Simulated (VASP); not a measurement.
# La2Sb with and without spin-orbit coupling, part 5 of 6

Aim: run bands, DOS and a relaxation of La2Sb twice, without and with spin-orbit coupling. All runs use PBEsol. The start is a cell from a database of measured crystal structures.

VASP 6.6.1, plane waves and PAW; the level of theory is named at each step.

Still holding for the runs below: The k-mesh is coarse for a metal.

So far. Step 5 (Density of states (PBEsol)): Of the states within 0.3 eV of the Fermi level, the largest shares in the PAW spheres are La d 36 % and La f 5 %. The rest lies in smaller channels or between the spheres. Step 6 (Density of states (PBEsol + SOC)): The DOS at the Fermi level goes from 10.8 to 9.45 states/eV/cell, a number that is sensitive to the mesh. The run took 3.9 times the core time, with 66 spinor bands against 43.

### 7. Full relaxation (PBEsol)

This step: PBEsol; plane waves and PAW (La, Sb) (VASP 6.6.1).

Last, the cell itself: ISIF = 3 frees volume, shape and positions, first without the coupling.

INCAR

```
SYSTEM = La2Sb
PREC = Accurate
ENCUT = 400
EDIFF = 1E-06
NELM = 100
ISMEAR = -1
SIGMA = 0.05
LREAL = .FALSE.
ALGO = Normal
GGA = PS
NBANDS = 33
LASPH = .TRUE.
LORBIT = 11
LWAVE = .FALSE.
LCHARG = .FALSE.
KPAR = 4
IBRION = 2
NSW = 60
ISIF = 3
EDIFFG = -0.01
```

POSCAR

```
La2Sb
1.0
    0.0000000000     -4.6290000000      0.0000000000
   -4.6290000000      0.0000000000      0.0000000000
    2.3145000000     -2.3145000000     -9.0490000000
La Sb
4 2
Direct
    0.5000000000      0.0000000000      0.0000000000
    0.0000000000      0.5000000000      0.0000000000
    0.3203000000      0.6797000000      0.3594000000
    0.6797000000      0.3203000000      0.6406000000
    0.1377000000      0.8623000000      0.7246000000
    0.8623000000      0.1377000000      0.2754000000
```

KPOINTS

```
Automatic mesh
0
Gamma
6 6 6
0 0 0
```

Potentials, in the order of the species: La and Sb (PBE family, release 64).

Started as:

```sh
> mpirun -np 4 vasp_std
```

Output:

```text
[... set-up lines as in an earlier step ...]
 entering main loop
       N       E                     dE             d eps       ncg     rms          rms(c)
DAV:   1     0.621286320263E+03    0.62129E+03   -0.15833E+04  1980   0.170E+03
DAV:   2     0.938851454338E+02   -0.52740E+03   -0.51896E+03  3220   0.408E+02
DAV:   3    -0.216019286368E+02   -0.11549E+03   -0.11447E+03  3468   0.271E+02
DAV:   4    -0.347941404219E+02   -0.13192E+02   -0.12996E+02  3594   0.961E+01
DAV:   5    -0.371723244155E+02   -0.23782E+01   -0.23334E+01  3920   0.389E+01    0.804E+00
DAV:   6    -0.368035342093E+02    0.36879E+00   -0.41306E+01  3768   0.285E+01    0.528E+00
DAV:   7    -0.360692060473E+02    0.73433E+00   -0.88732E+00  3923   0.195E+01    0.286E+00
DAV:   8    -0.361676255214E+02   -0.98419E-01   -0.22530E+00  3720   0.775E+00    0.139E+00
DAV:   9    -0.360761656338E+02    0.91460E-01   -0.93715E-01  3768   0.459E+00    0.431E-01
DAV:  10    -0.360772872486E+02   -0.11216E-02   -0.48796E-02  3432   0.136E+00    0.201E-01
DAV:  11    -0.360772829869E+02    0.42617E-05   -0.80598E-03  3744   0.596E-01    0.784E-02
DAV:  12    -0.360772403274E+02    0.42659E-04   -0.15313E-03  3952   0.254E-01    0.387E-02
DAV:  13    -0.360772693969E+02   -0.29069E-04   -0.32468E-04  3808   0.106E-01    0.229E-02
DAV:  14    -0.360772760428E+02   -0.66459E-05   -0.10094E-04  3552   0.447E-02    0.141E-02
DAV:  15    -0.360772774318E+02   -0.13890E-05   -0.28015E-05  3272   0.369E-02    0.942E-03
DAV:  16    -0.360772785628E+02   -0.11310E-05   -0.21364E-05  3256   0.250E-02    0.247E-03
DAV:  17    -0.360772786701E+02   -0.10726E-06   -0.42897E-06  2616   0.166E-02
   1 F= -.36077279E+02 E0= -.36042646E+02  d E =-.360773E+02
 curvature:   0.00 expect dE= 0.000E+00 dE for cont linesearch  0.000E+00
 trial: gam= 0.00000 g(F)=  0.816E-03 g(S)=  0.913E-01 ort = 0.000E+00 (trialstep = 0.100E+01)
 search vector abs. value=  0.921E-01
 bond charge predicted
       N       E                     dE             d eps       ncg     rms          rms(c)
DAV:   1    -0.366947884531E+02   -0.61751E+00   -0.19549E+01  2922   0.331E+01    0.370E+00
DAV:   2    -0.362634457312E+02    0.43134E+00   -0.19220E+00  3436   0.127E+01    0.188E+00
DAV:   3    -0.361374336868E+02    0.12601E+00   -0.72534E-01  3178   0.490E+00    0.965E-01
DAV:   4    -0.360975154552E+02    0.39918E-01   -0.30349E-01  3501   0.363E+00    0.336E-01
DAV:   5    -0.360966608107E+02    0.85464E-03   -0.33699E-02  3617   0.145E+00    0.166E-01
DAV:   6    -0.360972279346E+02   -0.56712E-03   -0.53437E-03  3856   0.454E-01    0.135E-01
DAV:   7    -0.360976918274E+02   -0.46389E-03   -0.13229E-03  3951   0.188E-01    0.101E-01
DAV:   8    -0.360980888835E+02   -0.39706E-03   -0.13627E-03  3904   0.187E-01    0.420E-02
DAV:   9    -0.360980953010E+02   -0.64175E-05   -0.38388E-04  3635   0.135E-01    0.142E-02
DAV:  10    -0.360980996524E+02   -0.43514E-05   -0.62741E-05  3935   0.521E-02    0.112E-02
DAV:  11    -0.360981081301E+02   -0.84777E-05   -0.63335E-05  3549   0.449E-02    0.337E-03
DAV:  12    -0.360981078754E+02    0.25469E-06   -0.68800E-06  2870   0.179E-02
   2 F= -.36098108E+02 E0= -.36064687E+02  d E =-.208292E-01
[... from here on, the cycles between the ionic steps are left out ...]
   3 F= -.36107578E+02 E0= -.36073683E+02  d E =-.302992E-01
   4 F= -.36108659E+02 E0= -.36074742E+02  d E =-.108103E-02
   5 F= -.36108721E+02 E0= -.36074796E+02  d E =-.114353E-02
   6 F= -.36108721E+02 E0= -.36074799E+02  d E =-.114319E-02
   7 F= -.36108698E+02 E0= -.36074778E+02  d E =-.112051E-02
   8 F= -.36108720E+02 E0= -.36074795E+02  d E =-.114195E-02
   9 F= -.36108746E+02 E0= -.36074797E+02  d E =-.261021E-04
 ZBRENT: can't locate minimum, use default step
 trial-energy change:   -0.000026  1 .order   -0.000026   -0.000029   -0.000022
 step:   3.9459(harm=  4.6126)  dis= 0.00308  next Energy=   -36.108787 (dE=-0.668E-04)
 bond charge predicted
       N       E                     dE             d eps       ncg     rms          rms(c)
DAV:   1    -0.361087450826E+02    0.14082E-05   -0.59935E-03  2243   0.391E-01    0.332E-02
DAV:   2    -0.361087837713E+02   -0.38689E-04   -0.90069E-04  3632   0.238E-01    0.153E-02
DAV:   3    -0.361087787895E+02    0.49818E-05   -0.95669E-05  3647   0.664E-02    0.113E-02
DAV:   4    -0.361087756429E+02    0.31467E-05   -0.14019E-05  3078   0.264E-02    0.554E-03
DAV:   5    -0.361087745253E+02    0.11175E-05   -0.41618E-06  2192   0.161E-02    0.162E-03
DAV:   6    -0.361087742241E+02    0.30127E-06   -0.84940E-07  1614   0.152E-02
  10 F= -.36108774E+02 E0= -.36074790E+02  d E =-.544394E-04
 curvature:  -2.20 expect dE=-0.203E-04 dE for cont linesearch -0.301E-06
 trial: gam= 0.34621 g(F)=  0.965E-06 g(S)=  0.829E-05 ort =-0.198E-05 (trialstep = 0.158E+01)
 search vector abs. value=  0.113E-04
 reached required accuracy - stopping structural energy minimisation
```

It took 3.4 min on 4 MPI ranks of Intel Xeon Platinum 8559C (Emerald Rapids), shared host; peak memory 1.2 GiB.

From OUTCAR (step 7):

```text
   k-points           NKPTS =     30   k-points in BZ     NKDIM =     30   number of bands    NBANDS=     33

   NELECT =      54.0000    total number of electrons

 E-fermi :   8.4826

 k-point     1 :       0.0000    0.0000    0.0000
  band No.  band energies     occupation
    ...
     25       7.4165      2.00000
     26       7.5441      2.00000
     27       7.7669      2.00000
     28       8.1393      1.99792
     29       8.4320      1.46653
     30       9.1399      0.00000
     31       9.1399      0.00000
     32       9.8283      0.00000
     33      10.0740      0.00000

  Total       -0.0225975     -0.0225975      0.0030830      0.0000000      0.0000000      0.0000000
  in kB       -0.1924098     -0.1924098      0.0262508      0.0000000      0.0000000      0.0000000
  external PRESSURE =      -0.1195230 kB  Pullay stress =       0.0000000 kB

 POSITION                                       TOTAL-FORCE (eV/Angst)
 -----------------------------------------------------------------------------------
      0.00000     -2.28557     -0.00000        -0.000000      0.000000      0.000000
     -2.28557     -0.00000      0.00000         0.000000      0.000000      0.000000
     -2.28557     -2.28557     -3.23316         0.000000     -0.000000     -0.002879
     -0.00000     -4.57113     -5.77207        -0.000000      0.000000      0.002879
     -2.28557     -2.28557     -6.53186        -0.000000      0.000000      0.001309
     -0.00000     -4.57113     -2.47337         0.000000     -0.000000     -0.001309
 -----------------------------------------------------------------------------------
    total drift:                                0.000000      0.000000     -0.000000

  FREE ENERGIE OF THE ION-ELECTRON SYSTEM (eV)
  ---------------------------------------------------
  free  energy   TOTEN  =       -36.1087742241 eV

  energy  without entropy=      -36.0408053808  energy(sigma->0) =      -36.07478980

 reached required accuracy - stopping structural energy minimisation

[... 6 parts as in an earlier step ...]

[... 10 further parts left out ...]
```

CONTCAR:

```
La2Sb
   1.00000000000000
     0.0000000000000000   -4.5711344560289193    0.0000000000000000
    -4.5711344560289193    0.0000000000000000    0.0000000000000000
     2.2855672280144597   -2.2855672280144597   -9.0052342144140063
  La              Sb
     4     2
Direct
     0.5000000000000000    0.0000000000000000    0.0000000000000000
     0.0000000000000000    0.5000000000000000    0.0000000000000000
     0.3204842532321082    0.6795157467678922    0.3590314935357910
     0.6795157467678922    0.3204842532321082    0.6409685064642093
     0.1373296232138585    0.8626703767861416    0.7253407535722899
     0.8626703767861416    0.1373296232138585    0.2746592464277098
```

The run keeps the 16 symmetry operations of its start, so it cannot find a distortion of lower symmetry.

Relaxation path:

| step | energy less that of the first step (eV) | largest force (eV/Å) | pressure (GPa) | volume (Å³) |
| --- | --- | --- | --- | --- |
| 1 | 0.0000 | 0.0714 | -1.60 | 193.90 |
| 2 | -0.0208 | 0.0124 | 1.02 | 184.99 |
| 3 | -0.0303 | 0.0356 | 0.02 | 188.10 |
| 4 | -0.0314 | 0.0194 | 0.01 | 188.09 |
| 5 | -0.0314 | 0.0159 | 0.00 | 188.09 |
| 6 | -0.0314 | 0.0162 | 0.00 | 188.09 |
| 7 | -0.0314 | 0.0176 | 0.01 | 188.09 |
| 8 | -0.0314 | 0.0166 | 0.00 | 188.09 |
| 9 | -0.0315 | 0.0124 | 0.02 | 188.11 |
| 10 | -0.0315 | 0.0029 | -0.01 | 188.17 |

| conventional cell, symmetrised | before | after | change |
| --- | --- | --- | --- |
| a (Å) | 4.629 | 4.571 | -1.3 % |
| b (Å) | 4.629 | 4.571 | -1.3 % |
| c (Å) | 18.098 | 18.010 | -0.5 % |
| volume (Å³/atom) | 32.32 | 31.36 | -3.0 % |

Final coordinates:

```cif
data_structure
_symmetry_space_group_name_H-M 'P 1'
_symmetry_Int_Tables_number 1
_cell_length_a 4.5711
_cell_length_b 4.5711
_cell_length_c 9.5678
_cell_angle_alpha 103.821
_cell_angle_beta 76.179
_cell_angle_gamma 90.000
_cell_volume 188.17
loop_
_atom_site_label
_atom_site_type_symbol
_atom_site_fract_x
_atom_site_fract_y
_atom_site_fract_z
_atom_site_occupancy
La1 La 0.50000 0.00000 0.00000 1
La2 La 0.00000 0.50000 0.00000 1
La3 La 0.32048 0.67952 0.35903 1
La4 La 0.67952 0.32048 0.64097 1
Sb5 Sb 0.13733 0.86267 0.72534 1
Sb6 Sb 0.86267 0.13733 0.27466 1
```

This step gave:

- bands: 33
- free energy (TOTEN): -36.11 eV
- energy at zero smearing: -36.07 eV
- Fermi energy: 8.483 eV
- pressure: -0.01195 GPa
- SCF cycles over all ionic steps: 75

It ends with a largest force of 0.003 eV/Å and a pressure of -0.01 GPa.

### 8. Relaxing cell and atoms (PBEsol + SOC)

This step: PBEsol, spin-orbit coupling; plane waves and PAW (La, Sb) (VASP 6.6.1).

The same relaxation with spinors and spin-orbit coupling.

INCAR, as its differences from that of step 7:

```diff
@@ -10,4 +10,9 @@
 GGA = PS
-NBANDS = 33
+LNONCOLLINEAR = .TRUE.
+MAGMOM = 0 0 0 0 0 0 0 0 0 0 0 0 0 0 0 0 0 0
+NBANDS = 66
+GGA_COMPAT = .FALSE.
 LASPH = .TRUE.
+LSORBIT = .TRUE.
+LMAXMIX = 6
 LORBIT = 11
```

POSCAR is that of step 7.

KPOINTS is that of step 7.

Started as:

```sh
> mpirun -np 4 vasp_ncl
```

Output:

```text
[... set-up lines as in an earlier step ...]
 entering main loop
       N       E                     dE             d eps       ncg     rms          rms(c)
[... 20 cycles as in an earlier step ...]
   1 F= -.37393303E+02 E0= -.37359127E+02  d E =-.373933E+02  mag=    -0.0000    -0.0000     0.0000
 curvature:   0.00 expect dE= 0.000E+00 dE for cont linesearch  0.000E+00
 trial: gam= 0.00000 g(F)=  0.797E-03 g(S)=  0.949E-01 ort = 0.000E+00 (trialstep = 0.100E+01)
 search vector abs. value=  0.957E-01
 bond charge predicted
       N       E                     dE             d eps       ncg     rms          rms(c)
DAV:   1    -0.379919015986E+02   -0.59860E+00   -0.19827E+01  5492   0.339E+01    0.367E+00
DAV:   2    -0.375928559484E+02    0.39905E+00   -0.19799E+00  6762   0.141E+01    0.196E+00
DAV:   3    -0.374546938643E+02    0.13816E+00   -0.62543E-01  6174   0.574E+00    0.986E-01
DAV:   4    -0.374156694016E+02    0.39024E-01   -0.31261E-01  6496   0.409E+00    0.379E-01
DAV:   5    -0.374139560190E+02    0.17134E-02   -0.37507E-02  6842   0.183E+00    0.176E-01
DAV:   6    -0.374142468452E+02   -0.29083E-03   -0.78711E-03  7152   0.570E-01    0.121E-01
DAV:   7    -0.374146240040E+02   -0.37716E-03   -0.15619E-03  7896   0.294E-01    0.996E-02
DAV:   8    -0.374149175532E+02   -0.29355E-03   -0.72741E-04  7680   0.164E-01    0.729E-02
DAV:   9    -0.374150424142E+02   -0.12486E-03   -0.68873E-04  7544   0.173E-01    0.249E-02
DAV:  10    -0.374150446770E+02   -0.22628E-05   -0.14179E-04  7528   0.951E-02    0.164E-02
DAV:  11    -0.374150551654E+02   -0.10488E-04   -0.88306E-05  7096   0.710E-02    0.450E-03
DAV:  12    -0.374150575060E+02   -0.23406E-05   -0.22055E-05  5872   0.341E-02    0.294E-03
DAV:  13    -0.374150580643E+02   -0.55827E-06   -0.57877E-06  4544   0.213E-02
   2 F= -.37415058E+02 E0= -.37382024E+02  d E =-.217552E-01  mag=     0.0000     0.0000    -0.0000
[...]
3 F= -.37424848E+02 E0= -.37391374E+02  d E =-.315452E-01  mag=    -0.0000    -0.0000    -0.0000
[...]
4 F= -.37425967E+02 E0= -.37392468E+02  d E =-.111901E-02  mag=    -0.0000    -0.0000    -0.0000
[...]
5 F= -.37426028E+02 E0= -.37392521E+02  d E =-.118036E-02  mag=    -0.0000    -0.0000    -0.0000
[...]
6 F= -.37426029E+02 E0= -.37392519E+02  d E =-.118121E-02  mag=    -0.0000    -0.0000    -0.0000
[...]
7 F= -.37426028E+02 E0= -.37392518E+02  d E =-.118026E-02  mag=    -0.0000    -0.0000    -0.0000
[...]
8 F= -.37426052E+02 E0= -.37392526E+02  d E =-.234958E-04  mag=    -0.0000    -0.0000    -0.0000
 ZBRENT: can't locate minimum, use default step
 trial-energy change:   -0.000023  1 .order   -0.000024   -0.000027   -0.000021
 step:   4.0095(harm=  4.6348)  dis= 0.00299  next Energy=   -37.426090 (dE=-0.619E-04)
 bond charge predicted
       N       E                     dE             d eps       ncg     rms          rms(c)
DAV:   1    -0.374260460300E+02    0.62691E-05   -0.75320E-03  5242   0.493E-01    0.351E-02
DAV:   2    -0.374260859799E+02   -0.39950E-04   -0.95405E-04  7296   0.271E-01    0.165E-02
DAV:   3    -0.374260798702E+02    0.61097E-05   -0.10327E-04  7190   0.800E-02    0.116E-02
DAV:   4    -0.374260767777E+02    0.30925E-05   -0.17210E-05  6766   0.343E-02    0.520E-03
DAV:   5    -0.374260758307E+02    0.94702E-06   -0.30906E-06  5016   0.146E-02
   9 F= -.37426076E+02 E0= -.37392501E+02  d E =-.475002E-04  mag=    -0.0000    -0.0000    -0.0000
 curvature:  -2.37 expect dE=-0.302E-04 dE for cont linesearch -0.115E-05
 trial: gam= 0.42230 g(F)=  0.306E-05 g(S)=  0.973E-05 ort =-0.370E-05 (trialstep = 0.160E+01)
 search vector abs. value=  0.147E-04
 reached required accuracy - stopping structural energy minimisation
```

The job ended after 15 min (4 MPI ranks; peak memory 3 GiB).

[end of part 5 of 6]

[Lines on the potential files, build, host, timing and source positions are cut from VASP's logs without a mark.]

[Logs are printed without paths, hosts, clocks, repeated set-up lines and the standing remarks that a program may print on its own settings, such as how far it seeks lower states.]

[Hosts, paths, dates, database ids (printed as entryN), source tags and the programs' standing remarks are cut or masked in the printed files.]

[A measured line is paired with the nearest computed mode of its activity, which favours agreement.]

[In band tables of VASP the shares of atoms and orbitals are scaled to a sum of 1 inside the atoms' spheres.]
